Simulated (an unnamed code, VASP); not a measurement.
# Cross-check of TiSe2 between VASP and the unnamed code

Wanted: the spread between two codes on one cell, functional and k mesh. The cell is taken from a series of runs on this material, whose earlier steps may have relaxed, scaled, displaced or heated it; both programs get it as it stands.

Program: the unnamed code. Level of theory: plane waves, with VASP 6.6.1 beside it; PBEsol. Results are calculated unless marked as measured.

## (1) The starting structure

The structure is trigonal, space group P-3m1 (No. 164). The conventional cell has a = 3.472 Å, b = 3.472 Å, c = 5.958 Å, α = 90.00°, β = 90.00°, γ = 120.00°. Nearest to Ti lie 6 Se at 2.53 Å. Nearest to Se lie 3 Ti at 2.53 Å. Farther neighbours and most contacts between anions are not listed.

## (2) the unnamed code: relaxation of cell and atoms, PBEsol

The unnamed code runs on its PAW soft_1 files.

The relaxed volume is the usual yardstick between codes: in a stiff, nearly cubic crystal its relative difference is about their pressure difference at one cell divided by the bulk modulus.

The input, input.yaml:

```yaml
crystal:
  lattice:
    - [3.4715969358, 0.0, 0.0]
    - [-1.7357984679, 3.0064911381, 0.0]
    - [0.0, 0.0, 5.958318712]
  atoms:
    - { symbol: Ti, position: [0.0, 0.0, 0.0] }
    - { symbol: Se, position: [0.3333333333, 0.6666666667, 0.2597849256] }
    - { symbol: Se, position: [0.6666666667, 0.3333333333, 0.7402150744] }
kpoints:
  mp_grid: { grid: [18, 18, 8] }
hamiltonian:
  xc: pbesol
  pseudopotentials: { kind: paw, paw: { folder: soft_1 }, xc_functional: pbe }
scf:
  occupations: { method: methfessel_paxton, width: 0.2 }
output:
  forces: true
  stress: true
  eigenvalues: true
relax:
  adjacent_minimum: "off"
  f_tol: 0.001
  max_steps: 60
  cell: { stress_tol: 0.01 }
```

Launch:

```sh
$ dft run input.yaml --threads 4 --pin off --max-ram 8192MiB --backend cpu --events-out ev --progress --plain --runs-dir out
```

Numbers of over 12 decimals in the logs are rounded to 6 here.

Output:

```text
Engine: dft, x86_64-unknown-linux-gnu
Pseudopotentials: kind: paw
Pseudopotential: Ti, paw, valence charge 12, recommended cutoff 420 eV (normal), soft_1/Ti.paw
Pseudopotential: Se, paw, valence charge 16, recommended cutoff 420 eV (normal), soft_1/Se.paw
Functional definition: PBEsol
  exchange = pbesol_x
  correlation = pbesol_c
Crystal: 3 atoms, lattice volume = 62.189 Å³
Basis set: ecut = 420 eV, 1201 PW (Γ), exchange–correlation on 48×48×80 points (8 copies of the dense FFT grid, shifted against one another)
Bands: 27, of which v1, the nominal top of the filled ones, is band 22 counted from 1 (21 counted from 0)
Symmetry: 12 space group operations
Space group: P-3m1 (ITA 164), of the structure as read, at distance tolerance 4.0e-5 Å
k-points: 266 of 2592
Non-local potential: Ti, projectors of the file, l = 0: 3, l = 1: 2, l = 2: 3, l = 3: 1
Non-local potential: Se, projectors of the file, l = 0: 2, l = 1: 2, l = 2: 3, l = 3: 1
PAW form: soft (Blöchl's): semilocal exchange-correlation on the pseudo side does not see the compensation charge
PAW frozen core: Ti, regenerated for the run's functional, and the local potential with it (the file was generated under x = pbe(κ = 0.804, μ = 0.219515), c = pbe(β = 0.066725))
PAW frozen core: Se, regenerated for the run's functional, and the local potential with it (the file was generated under x = pbe(κ = 0.804, μ = 0.219515), c = pbe(β = 0.066725))
PAW one-centre angular grid: Ti, 590 points (default); XC on 64 Gauss nodes
PAW one-centre angular grid: Se, 590 points (default); XC on 64 Gauss nodes
Initial density: superposition of atomic densities (chi_scale 0.1, normalization cell, long waves kept (reshape's long-wave potential 0.08 eV rms))
Initial wavefunctions: pseudopotential atomic-orbital guess
Functional: x = pbesol(κ = 0.804, μ = 0.123457), c = pbesol(β = 0.046)
SCF iter   1: F=—  HF=-13330.998537 eV  |F-HF|=—  |Δ(HF+E_count)|=         —  Δρ=2.05e-1  dr2=6.74e1  ethr=3.10e-3  ⟨swp⟩=4.3  Hψ=25328  notcnv=0
preconditioner: auto → Kerker (q_TF=auto, 2.575 Å⁻¹)  [metal: Δε(μ)=0.000 eV  Ē_g=6.374 eV  σ=0.200 eV  W_gap=0.00  n_scr=22 (ndim 8)  ℏωp=18.8 eV  f_vac=0.008  D(μ)=3.86/eV (n_scr^D=36)]
SCF iter   2: F=—  HF=-13328.003543 eV  |F-HF|=—  |Δ(HF+E_count)|=    2.99e0  S|Δr|=    0.00e0  Δρ=1.12e-1  dr2=2.38e1  ethr=3.10e-3  ⟨swp⟩=2.2  Hψ=10543  notcnv=0  defer=21
SCF iter   3: F=—  HF=-13325.986839 eV  |F-HF|=—  |Δ(HF+E_count)|=    2.02e0  S|Δr|=    0.00e0  Δρ=3.21e-2  dr2=2.06e0  ethr=3.10e-3  ⟨swp⟩=2.5  Hψ=10304  notcnv=0  defer=21
SCF iter   4: F=—  HF=-13325.787883 eV  |F-HF|=—  |Δ(HF+E_count)|=   1.99e-1  S|Δr|=    0.00e0  Δρ=1.01e-2  dr2=1.60e-1  ethr=3.10e-3  ⟨swp⟩=2.1  Hψ=10340  notcnv=0
[...]
preconditioner: auto → LDOS  [metal: Δε(μ)=0.021 eV  Ē_g=7.355 eV  σ=0.200 eV  W_gap=0.09  n_scr=22 (ndim 8)  ℏωp=18.8 eV  f_vac=0.021  D(μ)=0.95/eV (n_scr^D=2)  β→1.0]
SCF iter   2: F=—  HF=-13325.761681 eV  |F-HF|=—  |Δ(HF+E_count)|=   2.83e-5  S|Δr|=    0.00e0  Δρ=1.42e-6  dr2=2.12e-9  ethr=1.56e-12  ⟨swp⟩=3.3  Hψ=19126  notcnv=0
SCF iter   3: F=—  HF=-13325.761681 eV  |F-HF|=—  |Δ(HF+E_count)|=  6.48e-10  S|Δr|=    0.00e0  Δρ=4.09e-7  dr2=9.31e-11  ethr=1.56e-12  ⟨swp⟩=2.1  Hψ=10478  notcnv=0
SCF iter   4: F=—  HF=-13325.761681 eV  |F-HF|=—  |Δ(HF+E_count)|=    0.00e0  S|Δr|=    0.00e0  Δρ=1.41e-7  dr2=2.04e-11  ethr=1.00e-12  ⟨swp⟩=1.0  Hψ=7182  notcnv=0
SCF iter   5: F=—  HF=-13325.761681 eV  |F-HF|=—  |Δ(HF+E_count)|=  1.82e-12  S|Δr|=    0.00e0  Δρ=8.73e-8  dr2=9.62e-12  ethr=1.00e-12  ⟨swp⟩=1.0  Hψ=7182  notcnv=0
SCF iter   6: F=-13325.761681 eV  HF=-13325.761681 eV  |F-HF|=3.64e-12  |Δ(HF+E_count)|=  5.46e-12  S|Δr|=    0.00e0  Δρ=7.43e-9  dr2=3.98e-14  ethr=1.00e-12  ⟨swp⟩=3.9  Hψ=27647  notcnv=0
SCF 3 converged in 6 iterations: F = -13325.761681 eV  dr2 = 3.98e-14
relax step   3: F+E_penalty+E_count = -13325.76168062 eV  Δ(F+E_penalty+E_count) = +3.586e-6 eV  max|allowed force component| = 9.076e-4 eV/Å  Δτ_max = 0.0000 Å  P = -0.001 GPa  Ω = 62.163 Å³  stress off target by 6.74e-3 GPa  SCF on the basis re-selected at this cell (its energy is not comparable with the rows above)  (6 SCF iters)
basis re-selected at this cell: Δ(F+E_penalty+E_count) = +3.586e-6 eV, ΔP = +0.000 GPa vs the last step (what re-selecting the basis moved, of the pressure what is left beyond the Pulay correction that the steps carried, after the strain that the cell walked since its last selection, with what the two solves' SCF thresholds leave and, on support functions, any second-order correction that the steps lacked; it is no m [...]
SCF converged after 6 iterations
Stability not checked: this state was not tested for a lower state beside it, because cold or Methfessel-Paxton smearing, or corrected tetrahedra, fill the levels in a way that the test cannot read (fill_not_monotonic; see scf.lower_state_search)
Free energy (F): -13325.761681 eV
Harris-Foulkes:  -13325.761681 eV  (|F-HF|=3.64e-12)
Internal energy: -13325.762522 eV  (E = F + TS)
E sigma→0 (E₀):  -13325.761891 eV
Entropy (-TS):   0.000842 eV (0.281 meV/atom)
Fermi energy:    9.856589 eV
--- Per-component energies (eV) ---
  E_band       = -914.309180
  E_kinetic    = 502.182667
  E_local      = -6126.942871  (includes V_loc(G=0)·N_el)
  E_nonlocal   = -644.374850
  E_hartree    = 3116.157455
  E_xc         = -285.319649
  E_vxc        = -326.883864  (∫ρ·V_xc dr)
  E_paw        = -5189.051284  (= ΣΔE_a)
  E_vpaw       = -550.604380  (= ΣTr[D̂ρ^β])
  E_aug_tail   = -0.000789  (compensation charges beyond the density's cutoff)
  E_ewald      = -4700.569489
  E_core_change = 2.156288  (= ΣΔE_core)
  E_smearing   = 0.000842  (= −TS)
  E_closure    = -0.000000  (closes the sum)
  Σ components = -13325.761681   (vs F -13325.761681, Δ=0.00e0)
--- Forces (eV/Å), atoms counted from 1 ---
  atom   1  Ti     0.00000000     0.00000000     0.00000000
  atom   2  Se     0.00000000    -0.00000000    -0.00090757
  atom   3  Se    -0.00000000     0.00000000     0.00090757
  max |Σ_I F_I| component: 3.25e-19 eV/Å
--- Stress (GPa, compression-positive) ---
        0.002510      -0.000000      -0.000000
        0.000000       0.002510       0.000000
       -0.000000       0.000000      -0.006740
  P = ⅓ Tr σ = -0.0006 GPa (-0.006 kbar)
--- Band table (eV; the first three rows and the last of 266) ---
  k-point 0: bands = [... 18 lower, 7.6373, 10.0909, 10.3831, 10.3831, 10.4245, 10.5181, 10.5181, 13.3060, ... 1 higher]
  k-point 1: bands = [... 18 lower, 7.6462, 9.4906, 10.3792, 10.3792, 10.4793, 10.4793, 10.7585, 13.3630, ... 1 higher]
  k-point 2: bands = [... 18 lower, 7.6683, 8.5763, 10.3622, 10.3622, 10.3969, 10.3969, 10.9965, 13.4987, ... 1 higher]
  k-point 265: bands = [... 18 lower, 5.9664, 6.5257, 7.7318, 7.7318, 11.1249, 11.1587, 11.1587, 13.4887, ... 1 higher]
--- Relaxed structure (2 steps of the walk, 2 accepted, 1 SCFs on fresh bases) ---
  F+E_penalty+E_count = -13325.76168062 eV   max|allowed force component| = 9.076e-4 eV/Å   (the final SCF, on the basis selected at the relaxed cell)
  cell:  # Å, volume = 62.1625 Å³
    - [3.471529, 0.0, 0]
    - [-1.735764, 3.006432, 0]
    - [0, 0, 5.956026]
  atoms:
    - { symbol: Ti, position: [0, 0, 0] }
    - { symbol: Se, position: [0.333333, 0.666667, 0.259889] }
    - { symbol: Se, position: [0.666667, 0.333333, 0.740111] }
```

It took 46 s on 4 threads of Intel Xeon at 2.50GHz (Skylake/Cascade Lake), shared host; peak memory 0.69 GiB.

Reading the cycles: dr2 is the Hartree energy of the density residual (eV), the measure of convergence; HF is the Harris–Foulkes estimate of the energy, which meets the free energy F at convergence.

## (3) VASP: relaxation of cell and atoms, PBEsol

The same cell, functional, mesh and smearing now go to VASP, with its own data sets.

Lines of VASP's logs that name or quote its potential files are left out.

The input, INCAR:

```
SYSTEM = TiSe2
PREC = Accurate
ENCUT = 500
EDIFF = 1E-07
NELM = 120
ISMEAR = 1
SIGMA = 0.2
LREAL = .FALSE.
ALGO = Normal
GGA = PS
NBANDS = 18
LASPH = .TRUE.
LORBIT = 11
LWAVE = .FALSE.
LCHARG = .FALSE.
ISIF = 3
IBRION = 2
NSW = 80
EDIFFG = -0.005
GGA_COMPAT = .FALSE.
NELMIN = 4
KPAR = 2
```

The input, POSCAR:

```
TiSe2
1.0
    3.4715970000      0.0000000000      0.0000000000
   -1.7357980000      3.0064910000      0.0000000000
    0.0000000000      0.0000000000      5.9583190000
Ti Se
1 2
Direct
    0.0000000000      0.0000000000      0.0000000000
    0.3333333333      0.6666666667      0.2597849326
    0.6666666667      0.3333333333      0.7402150674
```

The input, KPOINTS:

```
Automatic mesh
0
Gamma
18 18 8
0 0 0
```

Potentials, in the order of the species: Ti_sv and Se (PBE family, release 64).

Launch:

```sh
$ mpirun -np 2 vasp_std
```

Output:

```text
[banner, memory and clock lines left out]
running    2 mpi-ranks, on    1 nodes
 distrk:  each k-point on    1 cores,    2 groups
 distr:  one band on    1 cores,    1 groups

 POSCAR found type information on POSCAR TiSe
 POSCAR found :  2 types and       3 ions
|                                                                             |
|               ----> ADVICE to this user running VASP <----                  |
|                                                                             |
|     You enforced a specific xc type in the INCAR file but a different       |
|     [... a line on the potential file left out ...]
|     I HOPE YOU KNOW WHAT YOU ARE DOING!                                     |
|                                                                             |

 LDA part: xc-table for (Slater+PW92), standard interpolation
 POSCAR, INCAR and KPOINTS ok, starting setup
 FFT: planning ... GRIDC
 FFT: planning ... GRID_SOFT
 FFT: planning ... GRID
 WAVECAR not read
 entering main loop
       N       E                     dE             d eps       ncg     rms          rms(c)
DAV:   1     0.197263463182E+03    0.19726E+03   -0.11238E+04  9576   0.128E+03
DAV:   2    -0.265698206662E+01   -0.19992E+03   -0.19479E+03 10060   0.333E+02
DAV:   3    -0.216307374246E+02   -0.18974E+02   -0.18441E+02 13828   0.962E+01
DAV:   4    -0.223686621461E+02   -0.73792E+00   -0.73582E+00 12358   0.175E+01
DAV:   5    -0.223932744810E+02   -0.24612E-01   -0.24603E-01 14100   0.293E+00    0.127E+01
DAV:   6    -0.210139126351E+02    0.13794E+01   -0.32253E+01 10712   0.437E+01    0.105E+01
DAV:   7    -0.197325204390E+02    0.12814E+01   -0.20789E+01 12170   0.312E+01    0.490E+00
DAV:   8    -0.195038693398E+02    0.22865E+00   -0.27298E+00 10588   0.129E+01    0.191E+00
DAV:   9    -0.194595072853E+02    0.44362E-01   -0.32282E-01 10950   0.440E+00    0.428E-01
DAV:  10    -0.194604228944E+02   -0.91561E-03   -0.16083E-02 12062   0.101E+00    0.228E-01
DAV:  11    -0.194608307067E+02   -0.40781E-03   -0.12547E-02 14112   0.736E-01    0.204E-01
DAV:  12    -0.194601131350E+02    0.71757E-03   -0.38572E-03 12888   0.414E-01    0.314E-02
DAV:  13    -0.194601244613E+02   -0.11326E-04   -0.58010E-05 10708   0.657E-02    0.188E-02
DAV:  14    -0.194601192102E+02    0.52511E-05   -0.23372E-05 14384   0.328E-02    0.619E-03
DAV:  15    -0.194601189394E+02    0.27077E-06   -0.19289E-06 11082   0.771E-03    0.236E-03
DAV:  16    -0.194601189330E+02    0.63951E-08   -0.19408E-07  7980   0.299E-03
   1 F= -.19460119E+02 E0= -.19460408E+02  d E =-.194601E+02
 curvature:   0.00 expect dE= 0.000E+00 dE for cont linesearch  0.000E+00
 trial: gam= 0.00000 g(F)=  0.703E-04 g(S)=  0.215E-03 ort = 0.000E+00 (trialstep = 0.100E+01)
 search vector abs. value=  0.285E-03
 bond charge predicted
       N       E                     dE             d eps       ncg     rms          rms(c)
DAV:   1    -0.194624256044E+02   -0.23067E-02   -0.52118E-02 10090   0.257E+00    0.440E-01
DAV:   2    -0.194625772577E+02   -0.15165E-03   -0.38426E-02 11322   0.166E+00    0.312E-01
DAV:   3    -0.194602128170E+02    0.23644E-02   -0.15743E-02 11290   0.847E-01    0.984E-02
DAV:   4    -0.194600755805E+02    0.13724E-03   -0.10669E-03 10420   0.278E-01    0.245E-02
DAV:   5    -0.194600931098E+02   -0.17529E-04   -0.77671E-05 12098   0.594E-02    0.175E-02
DAV:   6    -0.194601048713E+02   -0.11762E-04   -0.24148E-05 16726   0.223E-02    0.127E-02
DAV:   7    -0.194601079157E+02   -0.30444E-05   -0.81166E-06 10746   0.181E-02    0.264E-03
DAV:   8    -0.194601080810E+02   -0.16532E-06   -0.29907E-06 13010   0.826E-03    0.240E-03
DAV:   9    -0.194601080170E+02    0.64014E-07   -0.15153E-07  8146   0.286E-03
   2 F= -.19460108E+02 E0= -.19460391E+02  d E =0.109161E-04
 trial-energy change:    0.000011  1 .order    0.000002   -0.000285    0.000288
 step:   0.4730(harm=  0.4971)  dis= 0.00062  next Energy=   -19.460185 (dE=-0.664E-04)
 bond charge predicted
       N       E                     dE             d eps       ncg     rms          rms(c)
DAV:   1    -0.194608288290E+02   -0.72075E-03   -0.14468E-02 10010   0.135E+00    0.231E-01
DAV:   2    -0.194608445066E+02   -0.15678E-04   -0.10346E-02 11208   0.863E-01    0.162E-01
DAV:   3    -0.194602139642E+02    0.63054E-03   -0.43801E-03 11164   0.446E-01    0.539E-02
DAV:   4    -0.194601728202E+02    0.41144E-04   -0.31506E-04 10376   0.152E-01    0.133E-02
DAV:   5    -0.194601790892E+02   -0.62690E-05   -0.21641E-05 12078   0.325E-02    0.904E-03
DAV:   6    -0.194601834610E+02   -0.43718E-05   -0.63656E-06 16684   0.111E-02    0.659E-03
DAV:   7    -0.194601853975E+02   -0.19365E-05   -0.27077E-06 10766   0.105E-02    0.141E-03
DAV:   8    -0.194601853369E+02    0.60571E-07   -0.77522E-07 12222   0.480E-03
   3 F= -.19460185E+02 E0= -.19460471E+02  d E =-.664039E-04
 curvature:  -0.25 expect dE=-0.653E-06 dE for cont linesearch -0.361E-08
 trial: gam= 0.00210 g(F)=  0.161E-05 g(S)=  0.103E-05 ort = 0.204E-05 (trialstep = 0.895E+00)
 search vector abs. value=  0.264E-05
 reached required accuracy - stopping structural energy minimisation
```

OUTCAR, selected parts (step 3):

```text
ion  position               nearest neighbor table
   1  0.000  0.000  0.000-   2 2.53   3 2.53   2 2.53   3 2.53   3 2.53   2 2.53
   2  0.333  0.667  0.260-   1 2.53   1 2.53   1 2.53
   3  0.667  0.333  0.740-   1 2.53   1 2.53   1 2.53

  LATTYP: Found a hexagonal cell.
 ALAT       =     3.4715970000
 C/A-ratio  =     1.7163049167

 Subroutine GETGRP returns: Found 12 space group operations
 (whereof 12 operations were pure point group operations)

The static configuration has the point symmetry D_3d.

 Found    266 irreducible k-points:

   k-points           NKPTS =    266   k-points in BZ     NKDIM =    266   number of bands    NBANDS=     18

   dimension x,y,z NGX =    28 NGY =   28 NGZ =   48
   dimension x,y,z NGXF=    56 NGYF=   56 NGZF=   96

   ENCUT  =  500.0 eV  36.75 Ry    6.06 a.u.   6.33  6.33 10.86*2*pi/ulx,y,z

   NELECT =      24.0000    total number of electrons

 k-points in reciprocal lattice and weights: Automatic mesh
   0.00000000  0.00000000  0.00000000       0.000
   0.05555556  0.00000000  0.00000000       0.002
   0.11111111  0.00000000  0.00000000       0.002
   0.16666667  0.00000000  0.00000000       0.002
   0.22222222  0.00000000  0.00000000       0.002
   0.27777778  0.00000000  0.00000000       0.002
   0.33333333  0.00000000  0.00000000       0.002
   0.38888889  0.00000000  0.00000000       0.002
   0.44444444  0.00000000  0.00000000       0.002
[...]
0.33333333  0.27777778  0.50000000       0.005
   0.33333333  0.33333333  0.50000000       0.001

 average (electrostatic) potential at core
       1 -76.1818       2 -52.7843       3 -52.7843

 E-fermi :   5.1037

 k-point     1 :       0.0000    0.0000    0.0000
  band No.  band energies     occupation
    ...
      5      -9.0543      2.00000
      6      -7.5319      2.00000
      7      -0.5193      2.00000
      8       2.8911      2.00000
      9       2.8911      2.00000
     10       5.3382     -0.07001
     11       5.6255     -0.00140
     12       5.6255     -0.00140
     13       5.6679     -0.00049
     14       5.7670     -0.00003
    ...

 k-point     2 :       0.0556    0.0000    0.0000
  band No.  band energies     occupation
    ...
      6      -7.5184      2.00000
      7      -0.4718      2.00000
      8       2.7958      2.00000
      9       2.9011      2.00000
     10       5.1484      0.63220
     11       5.3172     -0.06161
     12       5.3380     -0.06998
     13       5.6442     -0.00089
     14       6.0066     -0.00000
     15       6.0430     -0.00000
    ...

 k-point     3 :       0.1111    0.0000    0.0000
  band No.  band energies     occupation
    ...
      7      -0.3309      2.00000
      8       2.5474      2.00000
      9       2.9275      2.00000
     10       4.3810      2.00000
     11       4.9489      1.96603
     12       5.2575      0.03657
     13       5.5989     -0.00257
     14       6.1722     -0.00000
     15       6.3108     -0.00000
     16       8.2320     -0.00000
    ...

  Total        0.0002000      0.0002000     -0.0079877      0.0000000      0.0000000      0.0000000
  in kB        0.0051452      0.0051452     -0.2054762      0.0000000      0.0000000      0.0000000
  external PRESSURE =      -0.0650619 kB  Pullay stress =       0.0000000 kB

  energy-cutoff  :      500.00
  volume of cell :       62.28
      direct lattice vectors                 reciprocal lattice vectors
     3.473312114  0.000000000  0.000000000     0.287909628  0.166224664 -0.000000000
    -1.736655556  3.007976332 -0.000000000    -0.000000000  0.332449424  0.000000000
     0.000000000  0.000000000  5.961496902    -0.000000000  0.000000000  0.167743105

 POSITION                                       TOTAL-FORCE (eV/Angst)
 -----------------------------------------------------------------------------------
      0.00000      0.00000      0.00000        -0.000000      0.000000      0.000000
      0.00000      2.00532      1.54932         0.000000      0.000000      0.004081
      1.73666      1.00266      4.41217        -0.000000      0.000000     -0.004081
 -----------------------------------------------------------------------------------
    total drift:                               -0.000000      0.000000      0.000000

  FREE ENERGIE OF THE ION-ELECTRON SYSTEM (eV)
  ---------------------------------------------------
  free  energy   TOTEN  =       -19.4601853369 eV

  energy  without entropy=      -19.4610436296  energy(sigma->0) =      -19.46047143

 reached required accuracy - stopping structural energy minimisation

 total charge
# of ion       s       p       d       tot
------------------------------------------
    1        2.185   6.170   1.869  10.223
    2        1.475   2.346   0.039   3.860
    3        1.475   2.346   0.039   3.860
--------------------------------------------------
tot          5.135  10.862   1.947  17.944

[... 3 further parts left out ...]
```

This run has no spin polarisation, so a moment on Ti, if there is one, isn't seen. The run keeps the 12 symmetry operations of its start, so it cannot find a distortion of lower symmetry.

## (4) Differences

Known differences besides the potentials themselves: the data sets hold 44 valence electrons in the unnamed code (on its PAW soft_1 files) and 24 in VASP; the cutoff is 420 eV in the unnamed code and 500 eV in VASP; the unnamed code makes its cores anew for this functional, VASP keeps those of its PBE data sets; the unnamed code adds a Pulay correction to the stress that steers its cell, VASP none. Total energies have different zeros and are not compared.

The two programs side by side:

```
                                         quantity  unnamed  VASP  difference
                                      volume (Å³)   62.16  62.28     -0.19 %
edge a after relaxation, in the typed setting (Å)   3.471  3.473     -0.05 %
edge c after relaxation, in the typed setting (Å)   5.956  5.962     -0.09 %
```

## (5) Outcome

```json
{
  "difference in volume (relaxation of cell and atoms, PBEsol)": "-0.19 %"
}
```

What this shows: The difference in volume is -0.19 % (relaxation of cell and atoms, PBEsol), within the 1.2 % picked in this series as the mark of a large difference, as far as the stopping tolerances let one tell. The data sets hold unlike numbers of valence electrons (44 in the unnamed code and 24 in VASP), so part of the differences may come from the potentials. Such differences can come from data sets, numerical settings and the points named under the comparisons, not from the functional's error against experiment.

[Lines on the potential files, build, host, timing and source positions are cut from VASP's logs without a mark.]

[Logs are printed without paths, hosts, clocks, repeated set-up lines and the standing remarks that a program may print on its own settings, such as how far it seeks lower states.]

[Hosts, paths, dates, database ids (printed as entryN), source tags and the programs' standing remarks are cut or masked in the printed files.]

[VASP runs that did not converge can be left out without a line of their own.]
